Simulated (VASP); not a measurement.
# In2Au in VASP: further runs

The runs below take In2Au through single point, with r2SCAN.

All numbers are computed with VASP 6.6.1; they aren't measurements. Logs are shortened: lines on timing, memory, paths and dates and some standing lists are left out, and cuts for length are marked.

### 1 The cell of the first run

Symmetry: I4/mmm, No. 139, tetragonal system. The conventional cell has a = 4.645 Å, b = 4.645 Å, c = 6.438 Å, α = 90.00°, β = 90.00°, γ = 90.00°. Within 3.7 Å of In (site symmetry -4m2) lie 4 Au at 2.83 Å and 6 In at 3.22 to 3.28 Å. Au (site symmetry 4/mmm) has 8 In at 2.83 Å within 3.7 Å.

### 2 Single point, r2SCAN (strain along c alone, the other axes held: -2.0 %)

Contents of POSCAR:

```
In2Au
1.0
    3.2847601711      3.2847601711      0.0000000000
   -3.2847601711      3.2847601711      0.0000000000
    0.0000000000      0.0000000000      6.4381299354
In Au
4 2
Direct
    0.0000000000      0.5000000000      0.7500000000
    0.5000000000      0.0000000000      0.7500000000
    0.5000000000      0.0000000000      0.2500000000
    0.0000000000      0.5000000000      0.2500000000
    0.0000000000      0.0000000000      0.0000000000
    0.5000000000      0.5000000000      0.5000000000
```

Contents of INCAR.step1:

```
SYSTEM = In2Au
PREC     = Accurate       ! precision mode
ENCUT    = 520            ! plane-wave cutoff, eV
ISMEAR   = 0              ! smearing method
SIGMA    = 0.1            ! smearing width, eV
LREAL    = .False.        ! projectors in reciprocal space
LASPH    = .True.         ! aspherical terms in the spheres
NELM     = 80             ! most SCF steps
NBANDS   = 46             ! bands
GGA      = PE             ! functional
ALGO     = Normal         ! electronic algorithm
EDIFF    = 1E-4           ! SCF threshold, eV
LWAVE    = .True.         ! write WAVECAR
LCHARG   = .False.        ! write CHGCAR
```

Contents of INCAR.step2:

```
SYSTEM = In2Au
PREC     = Accurate       ! precision mode
ENCUT    = 520            ! plane-wave cutoff, eV
EDIFF    = 1E-6           ! SCF threshold, eV
ISMEAR   = 0              ! smearing method
SIGMA    = 0.1            ! smearing width, eV
LREAL    = .False.        ! projectors in reciprocal space
LASPH    = .True.         ! aspherical terms in the spheres
NELM     = 80             ! most SCF steps
ALGO     = Normal         ! electronic algorithm
ISIF     = 2              ! what is computed and relaxed
LWAVE    = .False.        ! write WAVECAR
LCHARG   = .True.         ! write CHGCAR
METAGGA  = R2SCAN         ! meta-GGA
LMIXTAU  = .True.       
LELF     = .True.         ! ELF
LVHAR    = .True.       
NBANDS   = 46             ! bands
ISTART   = 1
```

Contents of KPOINTS:

```
Automatic mesh
0
Gamma
  8 8 6
  0 0 0
```

Potentials or basis: VASP PAW PBE potentials, release 64 (In_d, Au).

The run is started by

```
cat potpaw_PBE.64/In_d/POTCAR potpaw_PBE.64/Au/POTCAR > POTCAR
cp INCAR.step1 INCAR
mpirun -np 1 vasp_std > vasp.out
cp INCAR.step2 INCAR
mpirun -np 1 vasp_std > vasp.out
```

OUTCAR:

```text
SYSTEM = In2Au
   PREC = Accurate
   ENCUT = 520
   EDIFF = 1E-6
   ISMEAR = 0
   LREAL = .False.
   LASPH = .True.
   NELM = 80
   ISIF = 2
   METAGGA = R2SCAN
   ISTART = 1

 ion  position               nearest neighbor table
   1  0.000  0.500  0.750-   5 2.83   6 2.83   5 2.83   6 2.83   4 3.22   4 3.22   2 3.28   2 3.28
                             2 3.28   2 3.28
   2  0.500  0.000  0.750-   5 2.83   6 2.83   6 2.83   5 2.83   3 3.22   3 3.22   1 3.28   1 3.28
                             1 3.28   1 3.28
   3  0.500  0.000  0.250-   5 2.83   6 2.83   6 2.83   5 2.83   2 3.22   2 3.22   4 3.28   4 3.28
                             4 3.28   4 3.28
   4  0.000  0.500  0.250-   5 2.83   6 2.83   5 2.83   6 2.83   1 3.22   1 3.22   3 3.28   3 3.28
                             3 3.28   3 3.28
   5  0.000  0.000  0.000-   1 2.83   2 2.83   3 2.83   4 2.83   1 2.83   4 2.83   2 2.83   3 2.83

   6  0.500  0.500  0.500-   1 2.83   2 2.83   3 2.83   4 2.83   2 2.83   3 2.83   1 2.83   4 2.83

  LATTYP: Found a simple tetragonal cell.
 ALAT       =     4.6453523831
 C/A-ratio  =     1.3859292911

  Lattice vectors:

 A1 = (   3.2847601711,   3.2847601711,   0.0000000000)
 A2 = (  -3.2847601711,   3.2847601711,   0.0000000000)
 A3 = (   0.0000000000,   0.0000000000,   6.4381299354)

Analysis of symmetry for initial positions (statically):
=====================================================================
 Subroutine PRICEL returns following result:

  LATTYP: Found a body centered tetragonal cell.
 ALAT       =     4.6453523831
 C/A-ratio  =     1.3859292911

  Lattice vectors:

 A1 = (   0.0000000000,  -3.2847601711,  -3.2190649677)
 A2 = (   0.0000000000,   3.2847601711,  -3.2190649677)
 A3 = (   3.2847601711,   0.0000000000,   3.2190649677)

   2 primitive cells build up your supercell.

 Routine SETGRP: Setting up the symmetry group for a
 simple tetragonal supercell.

 Subroutine GETGRP returns: Found 16 space group operations
 (whereof 16 operations were pure point group operations)
 out of a pool of 16 trial point group operations.

The static configuration has the point symmetry D_4h.

Analysis of symmetry for dynamics (positions and initial velocities):
=====================================================================
 Subroutine PRICEL returns following result:

  LATTYP: Found a body centered tetragonal cell.
 ALAT       =     4.6453523831
 C/A-ratio  =     1.3859292911

  Lattice vectors:

 A1 = (   0.0000000000,  -3.2847601711,  -3.2190649677)
 A2 = (   0.0000000000,   3.2847601711,  -3.2190649677)
 A3 = (   3.2847601711,   0.0000000000,   3.2190649677)

   2 primitive cells build up your supercell.

 Routine SETGRP: Setting up the symmetry group for a
 simple tetragonal supercell.

 Subroutine GETGRP returns: Found 16 space group operations
 (whereof 16 operations were pure point group operations)
 out of a pool of 16 trial point group operations.

The dynamic configuration has the point symmetry D_4h.

 Subroutine INISYM returns: Found 16 space group operations
 (whereof 16 operations are pure point group operations),
 and found     2 'primitive' translations

----------------------------------------------------------------------------------------

                                     Primitive cell

  volume of cell :      69.4652

  direct lattice vectors                    reciprocal lattice vectors
     0.000000000 -3.284760171 -3.219064968     0.152218115 -0.152218115 -0.155324607
     0.000000000  3.284760171 -3.219064968     0.152218115  0.152218115 -0.155324607
     3.284760171  0.000000000  3.219064968     0.304436229  0.000000000  0.000000000

  length of vectors
     4.599133467  4.599133467  4.599133467     0.265455161  0.265455161  0.304436229

  position of ions in fractional coordinates (direct lattice)
     0.750000000  0.250000000  0.500000000
     0.250000000  0.750000000  0.500000000
     0.000000000  0.000000000  0.000000000

  ion indices of the primitive-cell ions
   primitive index   ion index
                 1           1
                 2           4
                 3           5

----------------------------------------------------------------------------------------

 KPOINTS: Automatic mesh

Automatic generation of k-mesh.
 Grid dimensions read from file:
 generate k-points for:    8    8    6

 Generating k-lattice:

  Cartesian coordinates                     Fractional coordinates (reciprocal lattice)
     0.019027264  0.019027264  0.000000000     0.125000000  0.000000000  0.000000000
    -0.019027264  0.019027264  0.000000000     0.000000000  0.125000000  0.000000000
     0.000000000  0.000000000  0.025887434     0.000000000  0.000000000  0.166666667

  Length of vectors
     0.026908615  0.026908615  0.025887434

  Shift w.r.t. Gamma in fractional coordinates (k-lattice)
     0.000000000  0.000000000  0.000000000

 Subroutine IBZKPT returns following result:
 ===========================================

[... 36 lines left out ...]
   IBRION =     -1    ionic relax: 0-MD 1-quasi-New 2-CG
   NFREE  =      0    steps in history (QN), initial steepest desc. (CG)
   ISIF   =      2    stress and relaxation
   ISYM   =      2    0-nonsym 1-usesym 2-fastsym
   POTIM  = 0.5000    time-step for ionic-motion
   TEBEG  =    0.0;   TEEND  =   0.0 temperature during run
   PSTRESS=    0.0 pullay stress
   NELECT =      74.0000    total number of electrons
   NUPDOWN=      -1.0000    fix difference up-down
   EMIN   =  10.00;   EMAX   =-10.00  energy-range for DOS
   EFERMI =   0.00;   METHOD = LEGACY
   ISMEAR =     0;   SIGMA  =   0.10  broadening in eV -4-tet -1-fermi 0-gaus
   EFERMI_NEDOS =   21; number of points for ismear=-14 and -15
   IALGO  =     38    algorithm
   IMIX   =      4    mixing-type and parameters
     AMIX     =   0.40;   BMIX     =  1.00
     AMIX_MAG =   1.60;   BMIX_MAG =  1.00
  volume/ion in A,a.u.               =      23.16       156.26
  Fermi-wavevector in a.u.,A,eV,Ry     =   1.327047  2.507756 23.960599  1.761054
  Thomas-Fermi vector in A             =   2.456389
   LORBIT       =      0    0 simple, 1 ext, 2 COOP (PROOUT), +10 PAW based schemes
   METAGGA = R2SCAN    functional components
   LHFCALC =     F    Hartree Fock is set to
   AEXX    =    0.0000 exact exchange contribution
   IVDW    =     0    specifies the selected vdW correction
   LEPSILON=     F    determine dielectric tensor
   LRPA    =     F    only Hartree local field effects (RPA)
 non-spin polarized calculation
 Gauss-broadening in eV      SIGMA  =   0.10
  energy-cutoff  :      520.00
  volume of cell :      138.93
 maximum number of plane-waves:      3784
 NGX is ok and might be reduce to    36
   NGX = 17   NGY = 17   NGZ = 23

 number of electron      73.9999982 magnetization

 Free energy of the ion-electron system (eV)
  ---------------------------------------------------
  ext. energy  EPLUGINS =         0.00000000
  ---------------------------------------------------
  free energy    TOTEN  =      -193.37089760 eV

  energy without entropy =     -193.36669413  energy(sigma->0) =     -193.36879587

 E-fermi :   7.9676     XC(G=0): -11.5539

 val. band max:        7.9614600799   @ k =   0.3750   0.0000   0.3333
 cond. band min:       8.0054020726   @ k =   0.2500   0.2500   0.0000
 fundamental gap:      0.0439419928
 Fermi energy:         7.9675723158

 k-point     1 :       0.0000    0.0000    0.0000
  band No.  band energies     occupation
      1      -7.5904      2.00000
      2      -7.5596      2.00000
      3      -7.5010      2.00000
      4      -7.4995      2.00000
      5      -7.4232      2.00000
      6      -7.4232      2.00000
[... 38 lines left out ...]
     45      12.3753      0.00000
     46      13.7567      0.00000

 k-point     2 :       0.1250    0.0000    0.0000
  band No.  band energies     occupation
      1      -7.5812      2.00000
      2      -7.5385      2.00000
      3      -7.4829      2.00000
      4      -7.4828      2.00000
      5      -7.4255      2.00000
      6      -7.4175      2.00000
[... 38 lines left out ...]
     45      13.1963      0.00000
     46      13.6718      0.00000

 k-point     3 :       0.2500    0.0000    0.0000
  band No.  band energies     occupation
      1      -7.5561      2.00000
      2      -7.4777      2.00000
      3      -7.4403      2.00000
      4      -7.4300      2.00000
      5      -7.4281      2.00000
      6      -7.4262      2.00000
[... 1018 lines left out ...]
     45      14.0030      0.00000
     46      14.1305      0.00000

 k-point    24 :       0.5000    0.1250    0.1667
  band No.  band energies     occupation
      1      -7.4658      2.00000
      2      -7.4658      2.00000
      3      -7.4152      2.00000
      4      -7.4152      2.00000
      5      -7.3162      2.00000
      6      -7.3162      2.00000
[... 38 lines left out ...]
     45      13.9964      0.00000
     46      13.9964      0.00000

 [... further k-points ...]
[... 5 lines left out ...]
  --------------------------------------------------------------------------------------
  -------------------------------------------------------------------------------------
  Total        1.1778489      1.1778489      2.0867420      0.0000000     -0.0000000     -0.0000000
  in kB       13.5832319     13.5832319     24.0648007      0.0000000     -0.0000000     -0.0000000
  external PRESSURE =      17.0770882 kB  Pullay stress =       0.0000000 kB

 VOLUME and BASIS-vectors are now :
 -----------------------------------------------------------------------------
  energy-cutoff  :      520.00
  volume of cell :      138.93
      direct lattice vectors                 reciprocal lattice vectors
     3.284760171  3.284760171  0.000000000     0.152218115  0.152218115  0.000000000
    -3.284760171  3.284760171  0.000000000    -0.152218115  0.152218115  0.000000000
     0.000000000  0.000000000  6.438129935     0.000000000  0.000000000  0.155324607

 POSITION                                       TOTAL-FORCE (eV/Angst)
 -----------------------------------------------------------------------------------
     -1.64238      1.64238      4.82860         0.000000      0.000000     -0.000000
      1.64238      1.64238      4.82860        -0.000000      0.000000     -0.000000
      1.64238      1.64238      1.60953         0.000000     -0.000000      0.000000
     -1.64238      1.64238      1.60953        -0.000000     -0.000000      0.000000
      0.00000      0.00000      0.00000         0.000000     -0.000000     -0.000000
      0.00000      3.28476      3.21906         0.000000      0.000000     -0.000000
 -----------------------------------------------------------------------------------
    total drift:                                0.000000      0.000000      0.000000

  FREE ENERGIE OF THE ION-ELECTRON SYSTEM (eV)
  ---------------------------------------------------
  free  energy   TOTEN  =      -193.3708976022 eV

  energy  without entropy=     -193.3666941332  energy(sigma->0) =     -193.36879587
```

Wall time 8.7 min (1 thread of Intel Xeon 6975P-C (Granite Rapids), shared host); peak memory 0.46 GiB.

What came out:

| Property | Result |
| --- | --- |
| Free energy | -193.3709 eV |
| Pressure | 1.7 GPa |
| Band gap on the k mesh | zero (bands 37 and 38 overlap by 3.34 eV) |

Caveat: the cell differs from its parent crystal (strain along c alone, the other axes held: -2.0 %); the PAW data sets were made with another functional, which shifts forces and pressure a little; spin-orbit coupling is left out, which moves the levels of the heavy elements.

### 3 Single point, r2SCAN (biaxial strain in the a-b plane: -2.0 %, then relaxed in part)

Changes to POSCAR since step 2:

```diff
@@ -2,5 +2,5 @@
 1.0
-    3.2847601711      3.2847601711      0.0000000000
-   -3.2847601711      3.2847601711      0.0000000000
-    0.0000000000      0.0000000000      6.4381299354
+    3.2190649588      3.2190649588      0.0000000000
+   -3.2190649588      3.2190649588      0.0000000000
+    0.0000000000      0.0000000000      6.6905131249
 In Au
```

Contents of INCAR.step1:

```
ALGO     = Normal         # electronic algorithm
EDIFF    = 1E-4           # SCF threshold, eV
ENCUT    = 520            # plane-wave cutoff, eV
GGA      = PE             # functional
ISMEAR   = 0              # smearing method
LASPH    = True           # aspherical terms in the spheres
LCHARG   = False          # write CHGCAR
LREAL    = False          # projectors in reciprocal space
LWAVE    = True           # write WAVECAR
NBANDS   = 46             # bands
NELM     = 80             # most SCF steps
PREC     = Accurate       # precision mode
SIGMA    = 0.1            # smearing width, eV
```

Contents of INCAR.step2:

```
ALGO     = Normal         # electronic algorithm
EDIFF    = 1E-6           # SCF threshold, eV
ENCUT    = 520            # plane-wave cutoff, eV
ISIF     = 2              # what is computed and relaxed
ISMEAR   = 0              # smearing method
ISTART   = 1            
LASPH    = True           # aspherical terms in the spheres
LCHARG   = True           # write CHGCAR
LELF     = True           # ELF
LMIXTAU  = True         
LREAL    = False          # projectors in reciprocal space
LVHAR    = True         
LWAVE    = False          # write WAVECAR
METAGGA  = R2SCAN         # meta-GGA
NBANDS   = 46             # bands
NELM     = 80             # most SCF steps
PREC     = Accurate       # precision mode
SIGMA    = 0.1            # smearing width, eV
```

Contents of KPOINTS:

```
k-points
0
Gamma
  8 8 6
```

Potentials or basis: VASP PAW PBE potentials, release 64 (In_d, Au).

The run is started by

```
cat potpaw_PBE.64/In_d/POTCAR potpaw_PBE.64/Au/POTCAR > POTCAR
cp INCAR.step1 INCAR
mpirun -np 1 vasp_std > vasp.out
cp INCAR.step2 INCAR
mpirun -np 1 vasp_std > vasp.out
```

It took 16 min on 1 thread of AMD EPYC 9R14 (Zen 4), shared host; peak memory 0.43 GiB.

Results (log left out):

```yaml
Free_energy: -193.3453 eV
Pressure: 1.7 GPa
Band_gap_on_the_k_mesh: zero (bands 37 and 38 overlap by 3.60 eV)
```

Stress tensor (GPa, compression positive):
```
2.55 0.00 0.00
0.00 2.55 0.00
0.00 0.00 0.15
```

Levels at points of the mesh, in eV from the Fermi level:
```
           k point  band 34  band 35  band 36  band 37  band 38  band 39  band 40  band 41
(0.00, 0.00, 0.00)    -1.94    -1.94     0.02     0.54     2.72     2.99     2.99     3.40
(0.50, 0.00, 0.00)    -3.13    -3.13    -3.13     0.77     0.77     2.47     2.47     4.34
(0.50, 0.50, 0.00)    -4.53    -2.25    -2.25    -1.98    -1.98    -0.36    -0.36     2.41
(0.00, 0.00, 0.50)    -1.32    -0.25    -0.25    -0.25    -0.25     0.16     0.16     3.36
(0.50, 0.00, 0.50)    -4.99     0.62     0.62     0.93     0.93     1.81     1.81     3.06
(0.50, 0.50, 0.50)    -4.12    -4.12    -4.12    -2.37    -2.37     3.54     3.54     3.54
```

Caveat: the cell differs from its parent crystal (biaxial strain in the a-b plane: -2.0 %, then relaxed in part); the PAW data sets were made with another functional, which shifts forces and pressure a little; spin-orbit coupling is left out, which moves the levels of the heavy elements.

### 4 Single point, r2SCAN

This run uses another cell than the first one, of 23.63 Å³/atom.

Changes to POSCAR since step 3:

```diff
@@ -2,5 +2,5 @@
 1.0
-    3.2190649588      3.2190649588      0.0000000000
-   -3.2190649588      3.2190649588      0.0000000000
-    0.0000000000      0.0000000000      6.6905131249
+    3.2847601711      3.2847601711      0.0000000000
+   -3.2847601711      3.2847601711      0.0000000000
+    0.0000000000      0.0000000000      6.5695203422
 In Au
```

Contents of INCAR.step1:

```
PREC = Accurate
ENCUT = 520
ISMEAR = 0
SIGMA = 0.1
LREAL = F
LASPH = T
NELM = 60
NBANDS = 46
GGA = PE
ALGO = Normal
EDIFF = 1E-4
LWAVE = T
LCHARG = F
```

Contents of INCAR.step2:

```
PREC = Accurate
ENCUT = 520
EDIFF = 1E-7
ISMEAR = 0
SIGMA = 0.1
LREAL = F
LASPH = T
NELM = 60
ALGO = Normal
ISIF = 2
LWAVE = F
LCHARG = F
METAGGA = R2SCAN
LMIXTAU = T
NBANDS = 46
ISTART = 1
```

Contents of KPOINTS:

```
Automatic mesh
0
Gamma
  8 8 6
```

The run is started by

```
cat potpaw_PBE.64/In_d/POTCAR potpaw_PBE.64/Au/POTCAR > POTCAR
cp INCAR.step1 INCAR
mpirun -np 1 vasp_std > vasp.out
cp INCAR.step2 INCAR
mpirun -np 1 vasp_std > vasp.out
```

Run time: 28 min. Hardware: 1 thread of Intel Xeon 8259CL, shared host; peak memory 0.47 GiB.

The run converged. Its results:

| Item | Value |
| --- | --- |
| Free energy | -193.3937 eV |
| Pressure | 0.1 GPa |
| Band gap on the k mesh | zero (bands 37 and 38 overlap by 3.39 eV) |

Levels at points of the mesh, in eV from the Fermi level:
| k point | band 33 | band 34 | band 35 | band 36 | band 37 | band 38 | band 39 | band 40 | band 41 | band 42 |
| --- | --- | --- | --- | --- | --- | --- | --- | --- | --- | --- |
| (0.00, 0.00, 0.00) | -4.48 | -1.94 | -1.94 | -0.29 | 0.44 | 2.53 | 3.13 | 3.13 | 3.14 | 3.76 |
| (0.50, 0.00, 0.00) | -3.04 | -3.04 | -2.90 | -2.90 | 0.63 | 0.63 | 2.18 | 2.18 | 4.22 | 4.22 |
| (0.50, 0.50, 0.00) | -4.48 | -4.48 | -1.94 | -1.94 | -1.94 | -1.94 | -0.29 | -0.29 | 2.52 | 2.52 |
| (0.00, 0.00, 0.50) | -0.94 | -0.94 | -0.24 | -0.24 | -0.24 | -0.24 | -0.11 | -0.11 | 3.29 | 3.29 |
| (0.50, 0.00, 0.50) | -4.89 | -4.89 | 0.83 | 0.83 | 0.83 | 0.83 | 1.78 | 1.78 | 3.02 | 3.02 |
| (0.50, 0.50, 0.50) | -4.06 | -4.06 | -4.06 | -4.06 | -2.19 | -2.19 | 3.75 | 3.75 | 3.75 | 3.75 |

Caveat: the PAW data sets were made with another functional, which shifts forces and pressure a little; spin-orbit coupling is left out, which moves the levels of the heavy elements.

### 5 Summary

```tsv
cell	gap on the mesh (eV)	pressure (GPa)
a = 4.645, b = 4.645, c = 6.438 Å, 6 atoms	none	1.7
a = 4.552, b = 4.552, c = 6.691 Å, 6 atoms	none	1.7
a = 4.645, b = 4.645, c = 6.570 Å, 6 atoms	none	0.1
```

Alike in all rows: task single point; level r2SCAN; potentials or basis VASP PAW PBE potentials, release 64 (In_d, Au); no spin polarisation; k mesh 8 × 8 × 6; cutoff (eV) 520; smearing gaussian 0.1 eV.

Caveats: the PAW data sets were made with another functional, which shifts forces and pressure a little; spin-orbit coupling is left out, which moves the levels of the heavy elements.

Absolute energies hang on the potentials; compare differences alone.
